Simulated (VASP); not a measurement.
# LiMg (R-3m) in VASP: further runs

LiMg is run at these levels: PBEsol; tasks: single point.

All numbers are computed with VASP 6.6.1; they aren't measurements. Logs are shortened: lines on timing, memory, paths and dates and some standing lists are left out, and cuts for length are marked.

**1. The cell of the first run**

Symmetry: R-3m, No. 166, trigonal system. The conventional cell has a = 3.092 Å, b = 3.092 Å, c = 15.243 Å, α = 90.00°, β = 90.00°, γ = 120.00°. Within 4.1 Å of Li (site symmetry -3m) lie 6 Li at 3.09 Å and 6 Mg at 3.10 Å. Mg (site symmetry -3m) has 6 Mg at 3.09 Å and 6 Li at 3.10 Å within 4.1 Å.

**2. Single point, PBEsol**

INCAR reads:

```
SYSTEM = LiMg
PREC     = Accurate       ! precision mode
ENCUT    = 520            ! plane-wave cutoff, eV
EDIFF    = 1E-6           ! SCF threshold, eV
ISMEAR   = 0              ! smearing method
SIGMA    = 0.1            ! smearing width, eV
LREAL    = .False.        ! projectors in reciprocal space
LASPH    = .True.         ! aspherical terms in the spheres
NELM     = 100            ! most SCF steps
ALGO     = Normal         ! electronic algorithm
ISIF     = 2              ! what is computed and relaxed
LWAVE    = .False.        ! write WAVECAR
LCHARG   = .False.        ! write CHGCAR
GGA      = PS             ! functional
NBANDS   = 10             ! bands
```

KPOINTS reads:

```
regular mesh
0
Gamma
  6 6 6
  0 0 0
```

POSCAR reads:

```
LiMg
1.0
    1.5457510101      0.8924397618      5.0810520986
   -1.5457510101      0.8924397618      5.0810520986
    0.0000000000     -1.7848795236      5.0810520986
Li Mg
1 1
Direct
    0.0000000000      0.0000000000      0.0000000000
    0.5000000000      0.5000000000      0.5000000000
```

Potentials or basis: VASP PAW PBE potentials, release 64 (Li_sv, Mg).

Launch:

```console
$ cat potpaw_PBE.64/Li_sv/POTCAR potpaw_PBE.64/Mg/POTCAR > POTCAR
$ mpirun -np 1 vasp_std > vasp.out
```

OUTCAR:

```text
SYSTEM = LiMg
   PREC = Accurate
   ENCUT = 520
   EDIFF = 1E-6
   ISMEAR = 0
   LREAL = .False.
   LASPH = .True.
   NELM = 100
   ISIF = 2
   GGA = PS

 ion  position               nearest neighbor table
   1  0.000  0.000  0.000-   2 3.10   2 3.10   2 3.10   2 3.10   2 3.10   2 3.10
   2  0.500  0.500  0.500-   1 3.10   1 3.10   1 3.10   1 3.10   1 3.10   1 3.10

  LATTYP: Found a trigonal (rhomboedric) cell.
 ALAT       =     5.3854326978
 COS(alpha) =     0.8352338978

  Lattice vectors:

 A1 = (   1.5457510101,   0.8924397618,   5.0810520986)
 A2 = (  -1.5457510101,   0.8924397618,   5.0810520986)
 A3 = (   0.0000000000,  -1.7848795236,   5.0810520986)

Analysis of symmetry for initial positions (statically):
=====================================================================
 Subroutine PRICEL returns:
 Original cell was already a primitive cell.

 Routine SETGRP: Setting up the symmetry group for a
 trigonal (rhombohedral) supercell.

 Subroutine GETGRP returns: Found 12 space group operations
 (whereof 12 operations were pure point group operations)
 out of a pool of 12 trial point group operations.

The static configuration has the point symmetry D_3d.

Analysis of symmetry for dynamics (positions and initial velocities):
=====================================================================
 Subroutine PRICEL returns:
 Original cell was already a primitive cell.

 Routine SETGRP: Setting up the symmetry group for a
 trigonal (rhombohedral) supercell.

 Subroutine GETGRP returns: Found 12 space group operations
 (whereof 12 operations were pure point group operations)
 out of a pool of 12 trial point group operations.

The dynamic configuration has the point symmetry D_3d.

 Subroutine INISYM returns: Found 12 space group operations
 (whereof 12 operations are pure point group operations),
 and found     1 'primitive' translations

----------------------------------------------------------------------------------------

                                     Primitive cell

  volume of cell :      42.0556

  direct lattice vectors                    reciprocal lattice vectors
     1.545751010  0.892439762  5.081052099     0.323467361  0.186753968  0.065603211
    -1.545751010  0.892439762  5.081052099    -0.323467361  0.186753968  0.065603211
     0.000000000 -1.784879524  5.081052099     0.000000000 -0.373507936  0.065603211

  length of vectors
     5.385432698  5.385432698  5.385432698     0.379225473  0.379225473  0.379225473

  position of ions in fractional coordinates (direct lattice)
     0.000000000  0.000000000  0.000000000
     0.500000000  0.500000000  0.500000000

  ion indices of the primitive-cell ions
   primitive index   ion index
                 1           1
                 2           2

----------------------------------------------------------------------------------------

 KPOINTS: regular mesh

Automatic generation of k-mesh.
 Grid dimensions read from file:
 generate k-points for:    6    6    6

 Generating k-lattice:

  Cartesian coordinates                     Fractional coordinates (reciprocal lattice)
     0.053911227  0.031125661  0.010933869     0.166666667 -0.000000000 -0.000000000
    -0.053911227  0.031125661  0.010933869    -0.000000000  0.166666667 -0.000000000
     0.000000000 -0.062251323  0.010933869    -0.000000000 -0.000000000  0.166666667

  Length of vectors
     0.063204246  0.063204246  0.063204246

  Shift w.r.t. Gamma in fractional coordinates (k-lattice)
     0.000000000  0.000000000  0.000000000

 Subroutine IBZKPT returns following result:
 ===========================================

 Found     32 irreducible k-points:

 Following reciprocal coordinates:
            Coordinates               Weight
  0.000000  0.000000  0.000000      1.000000
  0.166667  0.000000  0.000000      6.000000
  0.333333  0.000000 -0.000000      6.000000
  0.500000  0.000000  0.000000      3.000000
  0.166667  0.166667  0.000000      6.000000
  0.333333  0.166667  0.000000     12.000000
[... 16 lines left out ...]
  0.500000  0.500000  0.166667      6.000000
 -0.333333  0.500000  0.166667     12.000000
 [... further k-points ...]
   k-points           NKPTS =     32   k-points in BZ     NKDIM =     32   number of bands    NBANDS=     10
   number of dos      NEDOS =    301   number of ions     NIONS =      2
   total plane-waves  NPLWV =  64000
   dimension x,y,z NGX =    40 NGY =   40 NGZ =   40
   dimension x,y,z NGXF=    80 NGYF=   80 NGZF=   80
   ions per type =               1   1
   NGX,Y,Z   is equivalent  to a cutoff of  12.35, 12.35, 12.35 a.u.
   NGXF,Y,Z  is equivalent  to a cutoff of  24.70, 24.70, 24.70 a.u.
 SYSTEM =  LiMg
   PREC   = accura    normal or accurate (medium, high low for compatibility)
   ISTART =      0    job   : 0-new  1-cont  2-samecut
   ICHARG =      2    charge: 1-file 2-atom 10-const
   ISPIN  =      1    spin polarized calculation?
[... 33 lines left out ...]
   IVDW    =     0    specifies the selected vdW correction
   LEPSILON=     F    determine dielectric tensor
   LRPA    =     F    only Hartree local field effects (RPA)
 non-spin polarized calculation
 Gauss-broadening in eV      SIGMA  =   0.10
  energy-cutoff  :      520.00
  volume of cell :       42.06
 maximum number of plane-waves:      1160
   NGX = 19   NGY = 19   NGZ = 19

 number of electron       5.0000004 magnetization

 Free energy of the ion-electron system (eV)
  ---------------------------------------------------
  ext. energy  EPLUGINS =         0.00000000
  ---------------------------------------------------
  free energy    TOTEN  =        -3.78806212 eV

  energy without entropy =       -3.78223034  energy(sigma->0) =       -3.78514623

 E-fermi :   1.7829     XC(G=0):  -7.9174

 val. band max:        1.7825062961   @ k =  -0.3333   0.5000   0.1667
 cond. band min:       1.8340369486   @ k =  -0.3333   0.3333   0.1667
 fundamental gap:      0.0515306525
 Fermi energy:         1.7828623562

 k-point     1 :       0.0000    0.0000    0.0000
  band No.  band energies     occupation
      1     -44.0619      2.00000
      2      -4.0618      2.00000
      3       0.7789      2.00000
      4       2.7575      0.00000
      5      14.2713      0.00000
      6      14.2713      0.00000
      7      14.6824      0.00000
      8      14.6824      0.00000
      9      15.9348      0.00000
     10      16.4989      0.00000

 k-point     2 :       0.1667    0.0000    0.0000
  band No.  band energies     occupation
      1     -44.0592      2.00000
      2      -3.5004      2.00000
      3       1.1932      2.00000
      4       3.2735      0.00000
      5       9.8333      0.00000
      6      11.9883      0.00000
      7      12.4644      0.00000
      8      13.5676      0.00000
      9      14.2597      0.00000
     10      15.5163      0.00000

 k-point     3 :       0.3333    0.0000   -0.0000
  band No.  band energies     occupation
      1     -44.0535      2.00000
      2      -1.8382      2.00000
      3       2.3823      0.00000
      4       3.9872      0.00000
      5       6.1227      0.00000
      6       8.0841      0.00000
      7      11.1710      0.00000
      8      11.8377      0.00000
      9      12.3853      0.00000
     10      13.0963      0.00000

 k-point     4 :       0.5000    0.0000    0.0000
  band No.  band energies     occupation
      1     -44.0506      2.00000
      2       0.7249      2.00000
      3       0.9490      2.00000
      4       4.1453      0.00000
      5       5.3512      0.00000
      6       7.6537      0.00000
      7       9.5326      0.00000
      8      10.7746      0.00000
      9      11.1965      0.00000
     10      12.1673      0.00000
[... 222 lines left out ...]
 k-point    22 :      -0.1667    0.3333    0.1667
  band No.  band energies     occupation
      1     -44.0506      2.00000
      2      -0.2542      2.00000
      3       3.1512      0.00000
      4       4.2512      0.00000
      5       5.0874      0.00000
      6       5.7391      0.00000
      7       8.2757      0.00000
      8       9.8177      0.00000
      9      13.2093      0.00000
     10      15.3283      0.00000

 k-point    23 :       0.5000    0.5000    0.1667
  band No.  band energies     occupation
      1     -44.0535      2.00000
      2      -1.4086      2.00000
      3       0.6895      2.00000
      4       4.9925      0.00000
      5       7.4734      0.00000
      6       8.4167      0.00000
      7      10.1999      0.00000
      8      11.5921      0.00000
      9      12.3032      0.00000
     10      14.6234      0.00000

 k-point    24 :      -0.3333    0.5000    0.1667
  band No.  band energies     occupation
      1     -44.0507      2.00000
      2       0.3031      2.00000
      3       1.7825      1.00402
      4       3.4010      0.00000
      5       5.7875      0.00000
      6       7.0301      0.00000
      7       9.9169      0.00000
      8      10.6641      0.00000
      9      11.9522      0.00000
     10      12.5930      0.00000

 [... further k-points ...]

------------------------ aborting loop because EDIFF is reached ----------------------------------------

  FORCE on cell =-STRESS in cart. coord.  units (eV):
  Direction    XX          YY          ZZ          XY          YZ          ZX
  --------------------------------------------------------------------------------------
  -------------------------------------------------------------------------------------
  Total       -0.1715664     -0.1715664      0.2278508      0.0000000     -0.0000000     -0.0000000
  in kB       -6.5361111     -6.5361111      8.6803615      0.0000000     -0.0000000     -0.0000000
  external PRESSURE =      -1.4639535 kB  Pullay stress =       0.0000000 kB

 VOLUME and BASIS-vectors are now :
 -----------------------------------------------------------------------------
  energy-cutoff  :      520.00
  volume of cell :       42.06
      direct lattice vectors                 reciprocal lattice vectors
     1.545751010  0.892439762  5.081052099     0.323467361  0.186753968  0.065603211
    -1.545751010  0.892439762  5.081052099    -0.323467361  0.186753968  0.065603211
     0.000000000 -1.784879524  5.081052099     0.000000000 -0.373507936  0.065603211

 POSITION                                       TOTAL-FORCE (eV/Angst)
 -----------------------------------------------------------------------------------
      0.00000      0.00000      0.00000         0.000000      0.000000     -0.000000
      0.00000      0.00000      7.62158         0.000000     -0.000000      0.000000
 -----------------------------------------------------------------------------------
    total drift:                               -0.000000     -0.000000     -0.000000

  FREE ENERGIE OF THE ION-ELECTRON SYSTEM (eV)
  ---------------------------------------------------
  free  energy   TOTEN  =        -3.7880621248 eV

  energy  without entropy=       -3.7822303407  energy(sigma->0) =       -3.78514623
```

It took 38 s on 1 thread of Intel Xeon 8259CL, shared host; peak memory 0.23 GiB.

What came out:

```
Free energy            : -3.7881 eV
Band gap on the k mesh : zero (an odd number of electrons rules out a gap without spin polarisation)
```

Caveat: the k points lie up to 0.40 Å⁻¹ apart, too coarse for converged energies and pressures of a metal; the cutoff is under 1.25 times the usual one of these potentials, so pressure, stress and relaxed cells hold a basis-set (Pulay) error; the PAW data sets were made with another functional, which shifts forces and pressure a little.

**3. Single point, PBEsol**

This run uses another cell than the first one, of 15.02 Å³/atom.

INCAR reads:

```
SYSTEM = LiMg
PREC = Accurate
ENCUT = 520
EDIFF = 1E-6
ISMEAR = 0
SIGMA = 0.1
LREAL = .FALSE.
LASPH = .TRUE.
NELM = 60
ALGO = Fast
ISIF = 2
LWAVE = .FALSE.
LCHARG = .TRUE.
GGA = PS
LELF = .TRUE.
LVHAR = .TRUE.
NBANDS = 10
```

KPOINTS reads:

```
Automatic mesh
0
G
  18 18 18
  0 0 0
```

POSCAR reads:

```
LiMg
1.0
    1.4050021197      0.8111783520      4.3915183002
   -1.4050021197      0.8111783520      4.3915183002
    0.0000000000     -1.6223567041      4.3915183002
Li Mg
1 1
Direct
    0.0000000000      0.0000000000      0.0000000000
    0.5000000000      0.5000000000      0.5000000000
```

Potentials or basis: VASP PAW PBE potentials, release 64 (Li_sv, Mg).

Launch:

```console
$ cat potpaw_PBE.64/Li_sv/POTCAR potpaw_PBE.64/Mg/POTCAR > POTCAR
$ mpirun -np 1 vasp_std > vasp.out
```

Wall time 9.6 min (1 thread of Intel Xeon 8259CL, shared host); peak memory 0.35 GiB.

Results (log left out):

| Item | Value |
| --- | --- |
| Free energy | -3.3278 eV |
| Band gap on the k mesh | zero (an odd number of electrons rules out a gap without spin polarisation) |

Levels at points of the mesh, in eV from the Fermi level:
```
           k point  band 1  band 2  band 3  band 4  band 5  band 6
(0.00, 0.00, 0.00)  -45.18   -6.70   -0.85    2.16   15.08   15.08
(0.50, 0.00, 0.00)  -45.14   -1.25   -0.82    2.92    4.95    7.62
(0.50, 0.50, 0.00)  -45.14   -1.36    0.76    0.95    3.74    9.52
(0.50, 0.50, 0.50)  -45.18   -6.10   -3.37    7.82   10.43   13.68
```

Caveat: the cutoff is under 1.25 times the usual one of these potentials, so pressure, stress and relaxed cells hold a basis-set (Pulay) error; the PAW data sets were made with another functional, which shifts forces and pressure a little.

**4. Single point, PBEsol**

This run uses another cell than the first one, of 10.42 Å³/atom.

INCAR reads:

```
SYSTEM = LiMg
  PREC = Accurate
  ENCUT = 520
  EDIFF = 1E-6
  ISMEAR = 0
  SIGMA = 0.1
  LREAL = .FALSE.
  LASPH = .TRUE.
  NELM = 80
  ALGO = Fast
  ISIF = 2
  LWAVE = .FALSE.
  LCHARG = .FALSE.
  GGA = PS
  NBANDS = 10
```

KPOINTS is that of step 3.

POSCAR reads:

```
LiMg
1.0
    1.2783314917      0.7380450308      3.6802747267
   -1.2783314917      0.7380450308      3.6802747267
    0.0000000000     -1.4760900617      3.6802747267
Li Mg
1 1
Direct
    0.0000000000      0.0000000000      0.0000000000
    0.5000000000      0.5000000000      0.5000000000
```

Launch:

```console
$ cat potpaw_PBE.64/Li_sv/POTCAR potpaw_PBE.64/Mg/POTCAR > POTCAR
$ mpirun -np 1 vasp_std > vasp.out
```

Run time: 8 min. Hardware: 1 thread of Intel Xeon 8259CL, shared host; peak memory 0.27 GiB.

Results (log left out):

```yaml
Free_energy: -1.4198 eV
Band_gap_on_the_k_mesh: zero (an odd number of electrons rules out a gap without spin polarisation)
```

Levels at points of the mesh, in eV from the Fermi level:
```
           k point  band 1  band 2  band 3  band 4  band 5  band 6  band 7  band 8
(0.00, 0.00, 0.00)  -45.12   -7.76   -0.26    3.74   17.19   17.19   17.54   17.54
(0.50, 0.00, 0.00)  -45.02   -2.02   -0.84    3.38    7.02    9.77   11.85   13.37
(0.50, 0.50, 0.00)  -45.02   -2.05    1.15    1.49    4.47   10.86   11.48   14.65
(0.50, 0.50, 0.50)  -45.12   -7.02   -3.57   11.24   15.20   15.23   15.23   20.82
```

Caveat: the cutoff is under 1.25 times the usual one of these potentials, so pressure, stress and relaxed cells hold a basis-set (Pulay) error; the PAW data sets were made with another functional, which shifts forces and pressure a little.

**5. Single point, PBEsol**

This run uses another cell than the first one, of 16.82 Å³/atom.

INCAR reads:

```
SYSTEM = LiMg
PREC = Accurate
ENCUT = 520
EDIFF = 1E-6
ISMEAR = 0
SIGMA = 0.1
LREAL = .False.
LASPH = .True.
NELM = 100
ALGO = Fast
ISIF = 2
LWAVE = .False.
LCHARG = .True.
GGA = PS
LELF = .True.
LVHAR = .True.
NBANDS = 10
```

KPOINTS reads:

```
regular mesh
0
Gamma
  18 18 18
  0 0 0
```

POSCAR reads:

```
LiMg
1.0
    1.4517679596      0.8381786223      4.6075670654
   -1.4517679596      0.8381786223      4.6075670654
    0.0000000000     -1.6763572446      4.6075670653
Li Mg
1 1
Direct
    0.0000000000      0.0000000000      0.0000000000
    0.5000000000      0.5000000000      0.5000000000
```

Launch:

```console
$ cat potpaw_PBE.64/Li_sv/POTCAR potpaw_PBE.64/Mg/POTCAR > POTCAR
$ mpirun -np 1 vasp_std > vasp.out
```

Wall time 9.9 min (1 thread of Intel Xeon 8259CL, shared host); peak memory 0.38 GiB.

It converged, with:

| Quantity | Value |
| --- | --- |
| Free energy | -3.5848 eV |
| Band gap on the k mesh | zero (an odd number of electrons rules out a gap without spin polarisation) |

Levels at points of the mesh, in eV from the Fermi level:
```
           k point  band 1  band 2  band 3  band 4  band 5  band 6  band 7  band 8
(0.00, 0.00, 0.00)  -45.34   -6.36   -0.88    1.79   14.23   14.23   14.34   14.34
(0.50, 0.00, 0.00)  -45.31   -1.13   -0.80    2.77    4.47    7.06    9.42   10.08
(0.50, 0.50, 0.00)  -45.31   -1.22    0.56    0.90    3.51    8.97    9.08    9.54
(0.50, 0.50, 0.50)  -45.34   -5.81   -3.25    7.09    9.34   13.02   13.02   16.07
```

Caveat: the cutoff is under 1.25 times the usual one of these potentials, so pressure, stress and relaxed cells hold a basis-set (Pulay) error; the PAW data sets were made with another functional, which shifts forces and pressure a little.

**6. Single point, PBEsol**

This run uses another cell than the first one, of 12.75 Å³/atom.

INCAR reads:

```
SYSTEM = LiMg
PREC = Accurate ; ENCUT = 520
EDIFF = 1E-6 ; ISMEAR = 0
SIGMA = 0.1 ; LREAL = .FALSE.
LASPH = .TRUE. ; NELM = 100
ALGO = Fast ; ISIF = 2
LWAVE = .FALSE. ; LCHARG = .TRUE.
GGA = PS ; LELF = .TRUE.
LVHAR = .TRUE. ; NBANDS = 10
```

KPOINTS reads:

```
Automatic mesh
0
G
  18 18 18
  0 0 0
```

POSCAR reads:

```
LiMg
1.0
    1.3424508682      0.7750643701      4.0859268346
   -1.3424508682      0.7750643701      4.0859268346
    0.0000000000     -1.5501287402      4.0859268346
Li Mg
1 1
Direct
    0.0000000000      0.0000000000      0.0000000000
    0.5000000000      0.5000000000      0.5000000000
```

Potentials or basis: VASP PAW PBE potentials, release 64 (Li_sv, Mg).

Launch:

```console
$ cat potpaw_PBE.64/Li_sv/POTCAR potpaw_PBE.64/Mg/POTCAR > POTCAR
$ mpirun -np 1 vasp_std > vasp.out
```

Run time: 11 min. Hardware: 1 thread of Intel Xeon 8259CL, shared host; peak memory 0.34 GiB.

It converged, with:

```yaml
Free_energy: -2.7045 eV
Band_gap_on_the_k_mesh: zero (an odd number of electrons rules out a gap without spin polarisation)
```

Levels at points of the mesh, in eV from the Fermi level:
| k point | band 1 | band 2 | band 3 | band 4 | band 5 | band 6 | band 7 |
| --- | --- | --- | --- | --- | --- | --- | --- |
| (0.00, 0.00, 0.00) | -45.04 | -7.17 | -0.74 | 2.78 | 16.14 | 16.14 | 16.40 |
| (0.50, 0.00, 0.00) | -44.98 | -1.48 | -0.82 | 3.13 | 5.76 | 8.49 | 11.33 |
| (0.50, 0.50, 0.00) | -44.98 | -1.59 | 1.04 | 1.08 | 4.07 | 10.29 | 10.40 |
| (0.50, 0.50, 0.50) | -45.04 | -6.52 | -3.50 | 9.04 | 12.23 | 14.58 | 14.58 |

Caveat: the cutoff is under 1.25 times the usual one of these potentials, so pressure, stress and relaxed cells hold a basis-set (Pulay) error; the PAW data sets were made with another functional, which shifts forces and pressure a little.

**7. Overview**

```tsv
cell	k mesh	gap on the mesh (eV)
a = 5.385 Å, angles 33.4°, 2 atoms	6 × 6 × 6	none
a = 4.682 Å, angles 34.9°, 2 atoms	18 × 18 × 18	none
a = 3.965 Å, angles 37.6°, 2 atoms	18 × 18 × 18	none
a = 4.903 Å, angles 34.4°, 2 atoms	18 × 18 × 18	none
a = 4.370 Å, angles 35.8°, 2 atoms	18 × 18 × 18	none
```

Alike in all rows: task single point; level PBEsol; potentials or basis VASP PAW PBE potentials, release 64 (Li_sv, Mg); no spin polarisation; cutoff (eV) 520; smearing gaussian 0.1 eV.

Caveats: some runs use coarse meshes; the cutoff is under 1.25 times the usual one of these potentials, so pressure, stress and relaxed cells hold a basis-set (Pulay) error; the PAW data sets were made with another functional, which shifts forces and pressure a little.

Total energies depend on the potentials used, so only differences within one code and one set of settings carry meaning.

The gap in the log of VASP goes by the Fermi energy; the results here count the filled bands.